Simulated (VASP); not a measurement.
# BaHCl (P4/nmm) in VASP: single point with r2SCAN+D4

Aim: the single point of BaHCl with r2SCAN+D4.

Program: VASP 6.6.1. These are calculated values, not measurements. Logs are shortened: lines on timing, memory, paths and dates and some standing lists are left out, and cuts for length are marked.

### Step 1. The cell of the first run

Symmetry: P4/nmm, No. 129, tetragonal system. Conventional cell: a = 4.408 Å, b = 4.408 Å, c = 7.202 Å, α = 90.00°, β = 90.00°, γ = 90.00°. Ba (site symmetry 4mm) has 4 H at 2.69 Å and 5 Cl at 3.13 to 3.27 Å within 3.6 Å. H (site symmetry -4m2) has 4 Ba at 2.69 Å and 4 H at 3.12 Å and 4 Cl at 3.35 Å within 3.6 Å. Cl (site symmetry 4mm) has 6 Ba at 3.13 to 4.07 Å and 4 H at 3.35 Å and 4 Cl at 3.79 Å within 4.1 Å.

### Step 2. Single point, r2SCAN+D4

POSCAR reads:

```
BaHCl
1.0
    4.4080000000      0.0000000000      0.0000000000
    0.0000000000      4.4080000000      0.0000000000
    0.0000000000      0.0000000000      7.2020000000
Ba H Cl
2 2 2
Direct
    0.0000000000      0.5000000000      0.2150000000
    0.5000000000      0.0000000000      0.7850000000
    0.0000000000      0.0000000000      0.0000000000
    0.5000000000      0.5000000000      0.0000000000
    0.0000000000      0.5000000000      0.6500000000
    0.5000000000      0.0000000000      0.3500000000
```

INCAR.step1 reads:

```
SYSTEM = BaHCl
  ALGO = Normal
  EDIFF = 1E-4
  ENCUT = 520
  GGA = PE
  ISMEAR = 0
  LASPH = .True.
  LCHARG = .False.
  LREAL = .False.
  LWAVE = .True.
  NBANDS = 27
  NELM = 60
  PREC = Accurate
  SIGMA = 0.01
```

INCAR.step2 reads:

```
SYSTEM = BaHCl
  ALGO = Normal
  EDIFF = 1E-6
  ENCUT = 520
  ISIF = 2
  ISMEAR = 0
  ISTART = 1
  IVDW = 13
  LASPH = .True.
  LCHARG = .False.
  LMIXTAU = .True.
  LREAL = .False.
  LWAVE = .False.
  METAGGA = R2SCAN
  NBANDS = 27
  NELM = 60
  PREC = Accurate
  SIGMA = 0.01
  VDW_A1 = 0.51559235
  VDW_A2 = 5.77342911
  VDW_S6 = 1.0
  VDW_S8 = 0.6018749
```

KPOINTS reads:

```
Automatic mesh
0
Gamma
  2 2 2
  0.5 0.5 0.5
```

Potentials or basis: VASP PAW PBE potentials, release 64 (Ba_sv, H, Cl).

On the command line:

```sh
> cat potpaw_PBE.64/Ba_sv/POTCAR potpaw_PBE.64/H/POTCAR potpaw_PBE.64/Cl/POTCAR > POTCAR
> cp INCAR.step1 INCAR
> mpirun -np 1 vasp_std > vasp.out
> cp INCAR.step2 INCAR
> mpirun -np 1 vasp_std > vasp.out
```

OUTCAR:

```text
SYSTEM = BaHCl
   EDIFF = 1E-6
   ENCUT = 520
   ISIF = 2
   ISMEAR = 0
   ISTART = 1
   IVDW = 13
   LASPH = .True.
   LREAL = .False.
   METAGGA = R2SCAN
   NELM = 60
   PREC = Accurate

 ion  position               nearest neighbor table
   1  0.000  0.500  0.215-   3 2.69   4 2.69   3 2.69   4 2.69   5 3.13   6 3.27   6 3.27   6 3.27
                             6 3.27   2 4.39   2 4.39   2 4.39   2 4.39
   2  0.500  0.000  0.785-   3 2.69   4 2.69   4 2.69   3 2.69   6 3.13   5 3.27   5 3.27   5 3.27
                             5 3.27   1 4.39   1 4.39   1 4.39   1 4.39
   3  0.000  0.000  0.000-   1 2.69   2 2.69   1 2.69   2 2.69
   4  0.500  0.500  0.000-   1 2.69   2 2.69   2 2.69   1 2.69
   5  0.000  0.500  0.650-   1 3.13   2 3.27   2 3.27   2 3.27   2 3.27
   6  0.500  0.000  0.350-   2 3.13   1 3.27   1 3.27   1 3.27   1 3.27

  LATTYP: Found a simple tetragonal cell.
 ALAT       =     4.4080000000
 C/A-ratio  =     1.6338475499

  Lattice vectors:

 A1 = (   4.4080000000,   0.0000000000,   0.0000000000)
 A2 = (   0.0000000000,   4.4080000000,   0.0000000000)
 A3 = (   0.0000000000,   0.0000000000,   7.2020000000)

Analysis of symmetry for initial positions (statically):
=====================================================================
 Subroutine PRICEL returns:
 Original cell was already a primitive cell.

 Routine SETGRP: Setting up the symmetry group for a
 simple tetragonal supercell.

 Subroutine GETGRP returns: Found 16 space group operations
 (whereof  8 operations were pure point group operations)
 out of a pool of 16 trial point group operations.

The static configuration has the point symmetry D_2d.
 The point group associated with its full space group is D_4h.

Analysis of symmetry for dynamics (positions and initial velocities):
=====================================================================
 Subroutine PRICEL returns:
 Original cell was already a primitive cell.

 Routine SETGRP: Setting up the symmetry group for a
 simple tetragonal supercell.

 Subroutine GETGRP returns: Found 16 space group operations
 (whereof  8 operations were pure point group operations)
 out of a pool of 16 trial point group operations.

The dynamic configuration has the point symmetry D_2d.
 The point group associated with its full space group is D_4h.

 Subroutine INISYM returns: Found 16 space group operations
 (whereof  8 operations are pure point group operations),
 and found     1 'primitive' translations

----------------------------------------------------------------------------------------

                                     Primitive cell

  volume of cell :     139.9382

  direct lattice vectors                    reciprocal lattice vectors
     4.408000000  0.000000000  0.000000000     0.226860254  0.000000000  0.000000000
     0.000000000  4.408000000  0.000000000     0.000000000  0.226860254  0.000000000
     0.000000000  0.000000000  7.202000000     0.000000000  0.000000000  0.138850319

  length of vectors
     4.408000000  4.408000000  7.202000000     0.226860254  0.226860254  0.138850319

  position of ions in fractional coordinates (direct lattice)
     0.000000000  0.500000000  0.215000000
     0.500000000  0.000000000  0.785000000
     0.000000000  0.000000000  0.000000000
     0.500000000  0.500000000  0.000000000
     0.000000000  0.500000000  0.650000000
     0.500000000  0.000000000  0.350000000

  ion indices of the primitive-cell ions
   primitive index   ion index
                 1           1
                 2           2
                 3           3
                 4           4
                 5           5
                 6           6

----------------------------------------------------------------------------------------

 KPOINTS: Automatic mesh

Automatic generation of k-mesh.
 Grid dimensions read from file:
 generate k-points for:    2    2    2

 Generating k-lattice:

  Cartesian coordinates                     Fractional coordinates (reciprocal lattice)
     0.113430127  0.000000000  0.000000000     0.500000000  0.000000000  0.000000000
     0.000000000  0.113430127  0.000000000     0.000000000  0.500000000  0.000000000
     0.000000000  0.000000000  0.069425160     0.000000000  0.000000000  0.500000000

  Length of vectors
     0.113430127  0.113430127  0.069425160

  Shift w.r.t. Gamma in fractional coordinates (k-lattice)
     0.500000000  0.500000000  0.500000000

 Subroutine IBZKPT returns following result:
 ===========================================

 Found      1 irreducible k-points:

 Following reciprocal coordinates:
            Coordinates               Weight
  0.250000  0.250000  0.250000      8.000000
   k-points           NKPTS =      1   k-points in BZ     NKDIM =      1   number of bands    NBANDS=     27
   number of dos      NEDOS =    301   number of ions     NIONS =      6
   total plane-waves  NPLWV =  69984
   dimension x,y,z NGX =    36 NGY =   36 NGZ =   54
   dimension x,y,z NGXF=    72 NGYF=   72 NGZF=  108
   ions per type =               2   2   2
   NGX,Y,Z   is equivalent  to a cutoff of  13.58, 13.58, 12.46 a.u.
   NGXF,Y,Z  is equivalent  to a cutoff of  27.15, 27.15, 24.93 a.u.
 SYSTEM =  BaHCl
   PREC   = accura    normal or accurate (medium, high low for compatibility)
   ISTART =      1    job   : 0-new  1-cont  2-samecut
   ICHARG =      0    charge: 1-file 2-atom 10-const
   ISPIN  =      1    spin polarized calculation?
   LNONCOLLINEAR =      F non collinear calculations
   LSORBIT =      F    spin-orbit coupling
   LASPH  =      T    aspherical Exc in radial PAW
   ENCUT  =  520.0 eV  38.22 Ry    6.18 a.u.   8.20  8.20 13.39*2*pi/ulx,y,z
   NELM   =     60;   NELMIN=  2; NELMDL=  0     # of ELM steps
   EDIFF  = 0.1E-05   stopping-criterion for ELM
   LREAL  =      F    real-space projection
   EDIFFG = 0.1E-04   stopping-criterion for IOM
   NSW    =      0    number of steps for IOM
   IBRION =     -1    ionic relax: 0-MD 1-quasi-New 2-CG
   NFREE  =      0    steps in history (QN), initial steepest desc. (CG)
   ISIF   =      2    stress and relaxation
   ISYM   =      2    0-nonsym 1-usesym 2-fastsym
   POTIM  = 0.5000    time-step for ionic-motion
   TEBEG  =    0.0;   TEEND  =   0.0 temperature during run
   PSTRESS=    0.0 pullay stress
   NELECT =      36.0000    total number of electrons
   NUPDOWN=      -1.0000    fix difference up-down
   EMIN   =  10.00;   EMAX   =-10.00  energy-range for DOS
   EFERMI =   0.00;   METHOD = LEGACY
   ISMEAR =     0;   SIGMA  =   0.01  broadening in eV -4-tet -1-fermi 0-gaus
   EFERMI_NEDOS =   21; number of points for ismear=-14 and -15
   IALGO  =     38    algorithm
   IMIX   =      4    mixing-type and parameters
     AMIX     =   0.40;   BMIX     =  1.00
     AMIX_MAG =   1.60;   BMIX_MAG =  1.00
  volume/ion in A,a.u.               =      23.32       157.39
  Fermi-wavevector in a.u.,A,eV,Ry     =   1.041191  1.967565 14.749775  1.084078
  Thomas-Fermi vector in A             =   2.175800
   LORBIT       =      0    0 simple, 1 ext, 2 COOP (PROOUT), +10 PAW based schemes
   METAGGA = R2SCAN    functional components
   LHFCALC =     F    Hartree Fock is set to
   AEXX    =    0.0000 exact exchange contribution
   IVDW    =    13    specifies the selected vdW correction
   LEPSILON=     F    determine dielectric tensor
   LRPA    =     F    only Hartree local field effects (RPA)
 non-spin polarized calculation
 Gauss-broadening in eV      SIGMA  =   0.01
  energy-cutoff  :      520.00
  volume of cell :      139.94
 maximum number of plane-waves:      3764
 NGX is ok and might be reduce to    32
   NGX = 17   NGY = 17   NGZ = 27

 number of electron      35.9999997 magnetization

 Free energy of the ion-electron system (eV)
  ---------------------------------------------------
  ext. energy  EPLUGINS =         0.00000000
  ---------------------------------------------------
  free energy    TOTEN  =       -82.76996249 eV

  energy without entropy =      -82.76996249  energy(sigma->0) =      -82.76996249

 E-fermi :   0.5217     XC(G=0):  -9.0665

 val. band max:        0.4426707060   @ k =   0.2500   0.2500   0.2500
 cond. band min:       5.8901583609   @ k =   0.2500   0.2500   0.2500
 fundamental gap:      5.4474876548
 Fermi energy:         0.5216557518

 k-point     1 :       0.2500    0.2500    0.2500
  band No.  band energies     occupation
      1     -25.9332      2.00000
      2     -25.9134      2.00000
      3     -14.3619      2.00000
      4     -14.1863      2.00000
      5     -10.9024      2.00000
      6     -10.8969      2.00000
[... 19 lines left out ...]
     26       7.9503      0.00000
     27       8.3236      0.00000

------------------------ aborting loop because EDIFF is reached ----------------------------------------

  DFT-D4 for vdW energy calculation

  Edisp (eV):   -0.39310

  FORCE on cell =-STRESS in cart. coord.  units (eV):
  Direction    XX          YY          ZZ          XY          YZ          ZX
  --------------------------------------------------------------------------------------
  -------------------------------------------------------------------------------------
  Total      -0.11789    -0.11789     0.65413     0.00000     0.00000     0.00000
  in kB      -1.34975    -1.34975     7.48926     0.00000     0.00000     0.00000
  external pressure =        1.60 kB  Pullay stress =        0.00 kB

 VOLUME and BASIS-vectors are now :
 -----------------------------------------------------------------------------
  energy-cutoff  :      520.00
  volume of cell :      139.94
      direct lattice vectors                 reciprocal lattice vectors
     4.408000000  0.000000000  0.000000000     0.226860254  0.000000000  0.000000000
     0.000000000  4.408000000  0.000000000     0.000000000  0.226860254  0.000000000
     0.000000000  0.000000000  7.202000000     0.000000000  0.000000000  0.138850319

 POSITION                                       TOTAL-FORCE (eV/Angst)
 -----------------------------------------------------------------------------------
      0.00000      2.20400      1.54843         0.000000      0.000000     -0.406895
      2.20400      0.00000      5.65357        -0.000000      0.000000      0.406895
      0.00000      0.00000      0.00000         0.000000      0.000000      0.000000
      2.20400      2.20400      0.00000         0.000000     -0.000000      0.000000
      0.00000      2.20400      4.68130        -0.000000      0.000000      0.081238
      2.20400      0.00000      2.52070         0.000000      0.000000     -0.081238
 -----------------------------------------------------------------------------------
    total drift:                                0.000000      0.000000      0.000000

  FREE ENERGIE OF THE ION-ELECTRON SYSTEM (eV)
  ---------------------------------------------------
  free  energy   TOTEN  =       -83.1630577208 eV

  energy  without entropy=      -83.1630577208  energy(sigma->0) =      -83.16305772
```

Wall time 38 s (1 thread of Intel Xeon Platinum 8375C at 2.90GHz (Ice Lake), shared host); peak memory 0.27 GiB.

Results:

```
Free energy                : -83.1631 eV
Pressure                   : 0.2 GPa
Largest force              : 0.407 eV/Å
Band gap on the k mesh     : 5.45 eV
Dispersion energy per atom : -0.066 eV
```

Forces on the atoms (eV/Å):
```
Ba   0.000  0.000 -0.407
Ba   0.000  0.000  0.407
H    0.000  0.000  0.000
H    0.000  0.000  0.000
Cl   0.000  0.000  0.081
Cl   0.000  0.000 -0.081
```

Caveat: the k points lie up to 0.71 Å⁻¹ apart; the PAW data sets were made with another functional, which shifts forces and pressure a little; spin-orbit coupling is left out, which moves the levels of the heavy elements.
